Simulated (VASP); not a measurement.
# TlBi2 (P6/mmm) in VASP: further runs

The runs below take TlBi2 through single point, with r2SCAN.

Everything below comes from runs of VASP 6.6.1. Logs are shortened: lines on timing, memory, paths and dates and some standing lists are left out, and cuts for length are marked.

## Step 1: The cell of the first run

It takes space group P6/mmm (No. 191, hexagonal). Conventional cell: a = 5.756 Å, b = 5.756 Å, c = 3.422 Å, α = 90.00°, β = 90.00°, γ = 120.00°. Within 4.5 Å of Tl (site symmetry 6/mmm) lie 2 Tl at 3.42 Å and 12 Bi at 3.74 Å. Bi (site symmetry -6m2) has 5 Bi at 3.32 to 3.42 Å and 6 Tl at 3.74 Å within 4.4 Å.

## Step 2: Single point, r2SCAN

Input file POSCAR:

```
TlBi2
1.0
    5.7558461892      0.0000000000      0.0000000000
   -2.8779225905      4.9847081009      0.0000000000
    0.0000000000      0.0000000000      3.4218048422
Tl Bi
1 2
Direct
    0.0000000000      0.0000000000      0.0000000000
    0.6666666667      0.3333333333      0.5000000000
    0.3333333333      0.6666666667      0.5000000000
```

Input file INCAR.step1:

```
SYSTEM = TlBi2
PREC = Accurate
ENCUT = 520
ISMEAR = -1
SIGMA = 0.1
LREAL = .FALSE.
LASPH = .TRUE.
NELM = 100
NBANDS = 28
GGA = PE
ALGO = Normal
EDIFF = 1E-4
LWAVE = .TRUE.
LCHARG = .FALSE.
```

Input file INCAR.step2:

```
SYSTEM = TlBi2
PREC = Accurate
ENCUT = 520
EDIFF = 1E-6
ISMEAR = -1
SIGMA = 0.1
LREAL = .FALSE.
LASPH = .TRUE.
NELM = 100
ALGO = Normal
ISIF = 2
LWAVE = .FALSE.
LCHARG = .TRUE.
METAGGA = R2SCAN
LMIXTAU = .TRUE.
LELF = .TRUE.
LVHAR = .TRUE.
NBANDS = 28
ISTART = 1
```

Input file KPOINTS:

```
Automatic mesh
0
G
  7 7 10
  0 0 0
```

Potentials or basis: VASP PAW PBE potentials, release 64 (Tl_d, Bi_d).

Started as:

```sh
> cat potpaw_PBE.64/Tl_d/POTCAR potpaw_PBE.64/Bi_d/POTCAR > POTCAR
> cp INCAR.step1 INCAR
> mpirun -np 1 vasp_std > vasp.out
> cp INCAR.step2 INCAR
> mpirun -np 1 vasp_std > vasp.out
```

OUTCAR:

```text
SYSTEM = TlBi2
   PREC = Accurate
   ENCUT = 520
   EDIFF = 1E-6
   ISMEAR = -1
   LREAL = .FALSE.
   LASPH = .TRUE.
   NELM = 100
   ISIF = 2
   METAGGA = R2SCAN
   ISTART = 1

 ion  position               nearest neighbor table
   1  0.000  0.000  0.000-   3 3.74   3 3.74   2 3.74   2 3.74   2 3.74   3 3.74   2 3.74   3 3.74
                             2 3.74   2 3.74   3 3.74   3 3.74
   2  0.667  0.333  0.500-   3 3.32   3 3.32   3 3.32   1 3.74   1 3.74   1 3.74   1 3.74   1 3.74
                             1 3.74
   3  0.333  0.667  0.500-   2 3.32   2 3.32   2 3.32   1 3.74   1 3.74   1 3.74   1 3.74   1 3.74
                             1 3.74

  LATTYP: Found a hexagonal cell.
 ALAT       =     5.7558461892
 C/A-ratio  =     0.5944920572

  Lattice vectors:

 A1 = (   5.7558461892,   0.0000000000,   0.0000000000)
 A2 = (  -2.8779225905,   4.9847081009,   0.0000000000)
 A3 = (   0.0000000000,   0.0000000000,   3.4218048422)

Analysis of symmetry for initial positions (statically):
=====================================================================
 Subroutine PRICEL returns:
 Original cell was already a primitive cell.

 Routine SETGRP: Setting up the symmetry group for a
 hexagonal supercell.

 Subroutine GETGRP returns: Found 24 space group operations
 (whereof 24 operations were pure point group operations)
 out of a pool of 24 trial point group operations.

The static configuration has the point symmetry D_6h.

Analysis of symmetry for dynamics (positions and initial velocities):
=====================================================================
 Subroutine PRICEL returns:
 Original cell was already a primitive cell.

 Routine SETGRP: Setting up the symmetry group for a
 hexagonal supercell.

 Subroutine GETGRP returns: Found 24 space group operations
 (whereof 24 operations were pure point group operations)
 out of a pool of 24 trial point group operations.

The dynamic configuration has the point symmetry D_6h.

 Subroutine INISYM returns: Found 24 space group operations
 (whereof 24 operations are pure point group operations),
 and found     1 'primitive' translations

----------------------------------------------------------------------------------------

                                     Primitive cell

  volume of cell :      98.1757

  direct lattice vectors                    reciprocal lattice vectors
     5.755846189  0.000000000  0.000000000     0.173736401  0.100306759  0.000000000
    -2.877922590  4.984708101  0.000000000     0.000000000  0.200613552  0.000000000
     0.000000000  0.000000000  3.421804842     0.000000000  0.000000000  0.292243435

  length of vectors
     5.755846189  5.755845141  3.421804842     0.200613516  0.200613552  0.292243435

  position of ions in fractional coordinates (direct lattice)
     0.000000000  0.000000000  0.000000000
     0.666666667  0.333333333  0.500000000
     0.333333333  0.666666667  0.500000000

  ion indices of the primitive-cell ions
   primitive index   ion index
                 1           1
                 2           2
                 3           3

----------------------------------------------------------------------------------------

 KPOINTS: Automatic mesh

Automatic generation of k-mesh.
 Grid dimensions read from file:
 generate k-points for:    7    7   10

 Generating k-lattice:

  Cartesian coordinates                     Fractional coordinates (reciprocal lattice)
     0.024819486  0.014329537  0.000000000     0.142857143 -0.000000000  0.000000000
     0.000000000  0.028659079  0.000000000     0.000000000  0.142857143  0.000000000
     0.000000000  0.000000000  0.029224343     0.000000000  0.000000000  0.100000000

  Length of vectors
     0.028659074  0.028659079  0.029224343

  Shift w.r.t. Gamma in fractional coordinates (k-lattice)
     0.000000000  0.000000000  0.000000000

 Subroutine IBZKPT returns following result:
 ===========================================

 Found     48 irreducible k-points:

 Following reciprocal coordinates:
            Coordinates               Weight
  0.000000  0.000000  0.000000      1.000000
  0.142857  0.000000  0.000000      6.000000
  0.285714  0.000000  0.000000      6.000000
  0.428571  0.000000  0.000000      6.000000
  0.142857  0.142857  0.000000      6.000000
  0.285714  0.142857  0.000000     12.000000
[... 16 lines left out ...]
  0.428571  0.142857  0.200000     12.000000
  0.285714  0.285714  0.200000     12.000000
 [... further k-points ...]
   k-points           NKPTS =     48   k-points in BZ     NKDIM =     48   number of bands    NBANDS=     28
   number of dos      NEDOS =    301   number of ions     NIONS =      3
   total plane-waves  NPLWV =  64512
   dimension x,y,z NGX =    48 NGY =   48 NGZ =   28
   dimension x,y,z NGXF=    96 NGYF=   96 NGZF=   56
   ions per type =               1   2
   NGX,Y,Z   is equivalent  to a cutoff of  13.86, 13.86, 13.60 a.u.
   NGXF,Y,Z  is equivalent  to a cutoff of  27.73, 27.73, 27.21 a.u.
 SYSTEM =  TlBi2
   PREC   = accura    normal or accurate (medium, high low for compatibility)
   ISTART =      1    job   : 0-new  1-cont  2-samecut
   ICHARG =      0    charge: 1-file 2-atom 10-const
   ISPIN  =      1    spin polarized calculation?
   LNONCOLLINEAR =      F non collinear calculations
   LSORBIT =      F    spin-orbit coupling
   LASPH  =      T    aspherical Exc in radial PAW
   ENCUT  =  520.0 eV  38.22 Ry    6.18 a.u.  10.70 10.70  6.36*2*pi/ulx,y,z
   NELM   =    100;   NELMIN=  2; NELMDL=  0     # of ELM steps
   EDIFF  = 0.1E-05   stopping-criterion for ELM
   LREAL  =      F    real-space projection
   EDIFFG = 0.1E-04   stopping-criterion for IOM
   NSW    =      0    number of steps for IOM
   IBRION =     -1    ionic relax: 0-MD 1-quasi-New 2-CG
   NFREE  =      0    steps in history (QN), initial steepest desc. (CG)
   ISIF   =      2    stress and relaxation
   ISYM   =      2    0-nonsym 1-usesym 2-fastsym
   POTIM  = 0.5000    time-step for ionic-motion
   TEBEG  =    0.0;   TEEND  =   0.0 temperature during run
   PSTRESS=    0.0 pullay stress
   NELECT =      43.0000    total number of electrons
   NUPDOWN=      -1.0000    fix difference up-down
   EMIN   =  10.00;   EMAX   =-10.00  energy-range for DOS
   EFERMI =   0.00;   METHOD = LEGACY
   ISMEAR =    -1;   SIGMA  =   0.10  broadening in eV -4-tet -1-fermi 0-gaus
   EFERMI_NEDOS =   21; number of points for ismear=-14 and -15
   IALGO  =     38    algorithm
   IMIX   =      4    mixing-type and parameters
     AMIX     =   0.40;   BMIX     =  1.00
     AMIX_MAG =   1.60;   BMIX_MAG =  1.00
  volume/ion in A,a.u.               =      32.73       220.84
  Fermi-wavevector in a.u.,A,eV,Ry     =   1.243263  2.349426 21.030557  1.545702
  Thomas-Fermi vector in A             =   2.377581
   LORBIT       =      0    0 simple, 1 ext, 2 COOP (PROOUT), +10 PAW based schemes
   METAGGA = R2SCAN    functional components
   LHFCALC =     F    Hartree Fock is set to
   AEXX    =    0.0000 exact exchange contribution
   IVDW    =     0    specifies the selected vdW correction
   LEPSILON=     F    determine dielectric tensor
   LRPA    =     F    only Hartree local field effects (RPA)
 non-spin polarized calculation
  energy-cutoff  :      520.00
  volume of cell :       98.18
 maximum number of plane-waves:      2685
 NGX is ok and might be reduce to    48
   NGX = 21   NGY = 21   NGZ = 13

 number of electron      42.9999995 magnetization

 Free energy of the ion-electron system (eV)
  ---------------------------------------------------
  ext. energy  EPLUGINS =         0.00000000
  ---------------------------------------------------
  free energy    TOTEN  =      -170.14980711 eV

  energy without entropy =     -170.10381967  energy(sigma->0) =     -170.12681339

 E-fermi :   6.6236     XC(G=0): -10.5137

 val. band max:        6.6192151918   @ k =   0.1429   0.0000   0.2000
 cond. band min:       6.6311272954   @ k =   0.2857   0.2857   0.3000
 fundamental gap:      0.0119121035
 Fermi energy:         6.6235916369

 k-point     1 :       0.0000    0.0000    0.0000
  band No.  band energies     occupation
      1     -17.0400      2.00000
      2     -16.9748      2.00000
      3     -16.9748      2.00000
      4     -16.9385      2.00000
      5     -16.8905      2.00000
      6     -16.8905      2.00000
[... 20 lines left out ...]
     27      13.5495      0.00000
     28      15.3727      0.00000

 k-point     2 :       0.1429    0.0000    0.0000
  band No.  band energies     occupation
      1     -17.0390      2.00000
      2     -16.9883      2.00000
      3     -16.9855      2.00000
      4     -16.9327      2.00000
      5     -16.8883      2.00000
      6     -16.8857      2.00000
[... 20 lines left out ...]
     27      13.6481      0.00000
     28      15.0885      0.00000

 k-point     3 :       0.2857    0.0000    0.0000
  band No.  band energies     occupation
      1     -17.0366      2.00000
      2     -17.0086      2.00000
      3     -17.0036      2.00000
      4     -16.9292      2.00000
      5     -16.8899      2.00000
      6     -16.8806      2.00000
[... 20 lines left out ...]
     27      13.9223      0.00000
     28      14.5151      0.00000

 k-point     4 :       0.4286    0.0000    0.0000
  band No.  band energies     occupation
      1     -17.0339      2.00000
      2     -17.0219      2.00000
      3     -17.0151      2.00000
      4     -16.9290      2.00000
      5     -16.8912      2.00000
      6     -16.8753      2.00000
[... 20 lines left out ...]
     27      14.1086      0.00000
     28      14.3004      0.00000

 k-point     5 :       0.1429    0.1429    0.0000
  band No.  band energies     occupation
      1     -17.0374      2.00000
      2     -17.0016      2.00000
      3     -17.0015      2.00000
      4     -16.9271      2.00000
      5     -16.8897      2.00000
      6     -16.8819      2.00000
[... 20 lines left out ...]
     27      13.8296      0.00000
     28      14.6446      0.00000

 k-point     6 :       0.2857    0.1429    0.0000
  band No.  band energies     occupation
      1     -17.0355      2.00000
      2     -17.0181      2.00000
      3     -17.0136      2.00000
      4     -16.9226      2.00000
      5     -16.8914      2.00000
      6     -16.8756      2.00000
[... 463 lines left out ...]
      5     -16.9050      2.00000
      6     -16.8730      2.00000
[... 20 lines left out ...]
     27      11.9538      0.00000
     28      14.3047      0.00000

 k-point    22 :       0.2857    0.1429    0.2000
  band No.  band energies     occupation
      1     -17.0208      2.00000
      2     -16.9952      2.00000
      3     -16.9738      2.00000
      4     -16.9152      2.00000
      5     -16.8983      2.00000
      6     -16.8741      2.00000
[... 20 lines left out ...]
     27      11.3237      0.00000
     28      14.2672      0.00000

 k-point    23 :       0.4286    0.1429    0.2000
  band No.  band energies     occupation
      1     -17.0275      2.00000
      2     -16.9988      2.00000
      3     -16.9730      2.00000
      4     -16.9160      2.00000
      5     -16.8940      2.00000
      6     -16.8749      2.00000
[... 20 lines left out ...]
     27      11.1395      0.00000
     28      14.0399      0.00000

 k-point    24 :       0.2857    0.2857    0.2000
  band No.  band energies     occupation
      1     -17.0333      2.00000
      2     -16.9884      2.00000
      3     -16.9790      2.00000
      4     -16.9169      2.00000
      5     -16.8897      2.00000
      6     -16.8779      2.00000
[... 20 lines left out ...]
     27      11.3553      0.00000
     28      15.0451      0.00000

 [... further k-points ...]
[... 5 lines left out ...]
  --------------------------------------------------------------------------------------
  -------------------------------------------------------------------------------------
  Total       -0.5972763     -0.5972760     -0.2697063     -0.0000001      0.0000000      0.0000000
  in kB       -9.7472406     -9.7472370     -4.4014674     -0.0000010      0.0000000      0.0000000
  external PRESSURE =      -7.9653150 kB  Pullay stress =       0.0000000 kB

 VOLUME and BASIS-vectors are now :
 -----------------------------------------------------------------------------
  energy-cutoff  :      520.00
  volume of cell :       98.18
      direct lattice vectors                 reciprocal lattice vectors
     5.755846189  0.000000000  0.000000000     0.173736401  0.100306759  0.000000000
    -2.877922590  4.984708101  0.000000000     0.000000000  0.200613552  0.000000000
     0.000000000  0.000000000  3.421804842     0.000000000  0.000000000  0.292243435

 POSITION                                       TOTAL-FORCE (eV/Angst)
 -----------------------------------------------------------------------------------
      0.00000      0.00000      0.00000         0.000000      0.000000      0.000000
      2.87792      1.66157      1.71090         0.000000      0.000000     -0.000000
      0.00000      3.32314      1.71090        -0.000000     -0.000000      0.000000
 -----------------------------------------------------------------------------------
    total drift:                               -0.000000      0.000000     -0.000000

  FREE ENERGIE OF THE ION-ELECTRON SYSTEM (eV)
  ---------------------------------------------------
  free  energy   TOTEN  =      -170.1498071075 eV

  energy  without entropy=     -170.1038196744  energy(sigma->0) =     -170.12681339
```

Wall time 8.8 min (1 thread of Intel Xeon 8259CL, shared host); peak memory 0.33 GiB.

What came out:

| Item | Value |
| --- | --- |
| Free energy | -170.1498 eV |
| Pressure | -0.8 GPa |
| Band gap on the k mesh | zero (an odd number of electrons rules out a gap without spin polarisation) |

Stress tensor (GPa, compression positive):
```
-0.97  0.00  0.00
 0.00 -0.97  0.00
 0.00  0.00 -0.44
```

Caveat: the PAW data sets were made with another functional, which shifts forces and pressure a little; spin-orbit coupling is left out, which moves the levels of the heavy elements.

## Step 3: Single point, r2SCAN

This run uses another cell than the first one, of 33.52 Å³/atom.

Input file POSCAR:

```
TlBi2
1.0
    5.8022663083      0.0000000000      0.0000000000
   -2.9011326459      5.0249090958      0.0000000000
    0.0000000000      0.0000000000      3.4494012343
Tl Bi
1 2
Direct
    0.0000000000      0.0000000000      0.0000000000
    0.6666666667      0.3333333333      0.5000000000
    0.3333333333      0.6666666667      0.5000000000
```

Input file INCAR.step1:

```
PREC = Accurate
ENCUT = 520
ISMEAR = -1
SIGMA = 0.1
LREAL = False
LASPH = True
NELM = 100
NBANDS = 28
GGA = PE
ALGO = Normal
EDIFF = 1E-4
LWAVE = True
LCHARG = False
```

Input file INCAR.step2:

```
PREC = Accurate
ENCUT = 520
EDIFF = 1E-7
ISMEAR = -1
SIGMA = 0.1
LREAL = False
LASPH = True
NELM = 100
ALGO = Normal
ISIF = 2
LWAVE = False
LCHARG = True
METAGGA = R2SCAN
LMIXTAU = True
LELF = True
LVHAR = True
NBANDS = 28
ISTART = 1
```

Input file KPOINTS:

```
regular mesh
0
Gamma
  7 7 10
```

Potentials or basis: VASP PAW PBE potentials, release 64 (Tl_d, Bi_d).

Started as:

```sh
> cat potpaw_PBE.64/Tl_d/POTCAR potpaw_PBE.64/Bi_d/POTCAR > POTCAR
> cp INCAR.step1 INCAR
> mpirun -np 1 vasp_std > vasp.out
> cp INCAR.step2 INCAR
> mpirun -np 1 vasp_std > vasp.out
```

Wall time 9.8 min (1 thread of Intel Xeon 8259CL, shared host); peak memory 0.34 GiB.

It converged, with:

| Quantity | Value |
| --- | --- |
| Free energy | -170.1321 eV |
| Pressure | -1.7 GPa |
| Band gap on the k mesh | zero (an odd number of electrons rules out a gap without spin polarisation) |

Stress tensor (GPa, compression positive):
```
-1.90  0.00  0.00
 0.00 -1.90  0.00
 0.00  0.00 -1.30
```

Levels at points of the mesh, in eV from the Fermi level:
| k point | band 19 | band 20 | band 21 | band 22 | band 23 | band 24 | band 25 | band 26 |
| --- | --- | --- | --- | --- | --- | --- | --- | --- |
| (0.00, 0.00, 0.00) | -3.17 | -3.17 | -1.70 | -1.70 | 2.23 | 5.25 | 6.39 | 6.39 |
| (0.00, 0.00, 0.50) | -2.33 | -1.81 | -1.80 | -1.80 | -0.20 | 1.47 | 1.47 | 2.28 |

Caveat: the PAW data sets were made with another functional, which shifts forces and pressure a little; spin-orbit coupling is left out, which moves the levels of the heavy elements.

(Part 1 of 2 ends here.)

The gap in the log of VASP goes by the Fermi energy; the results here count the filled bands.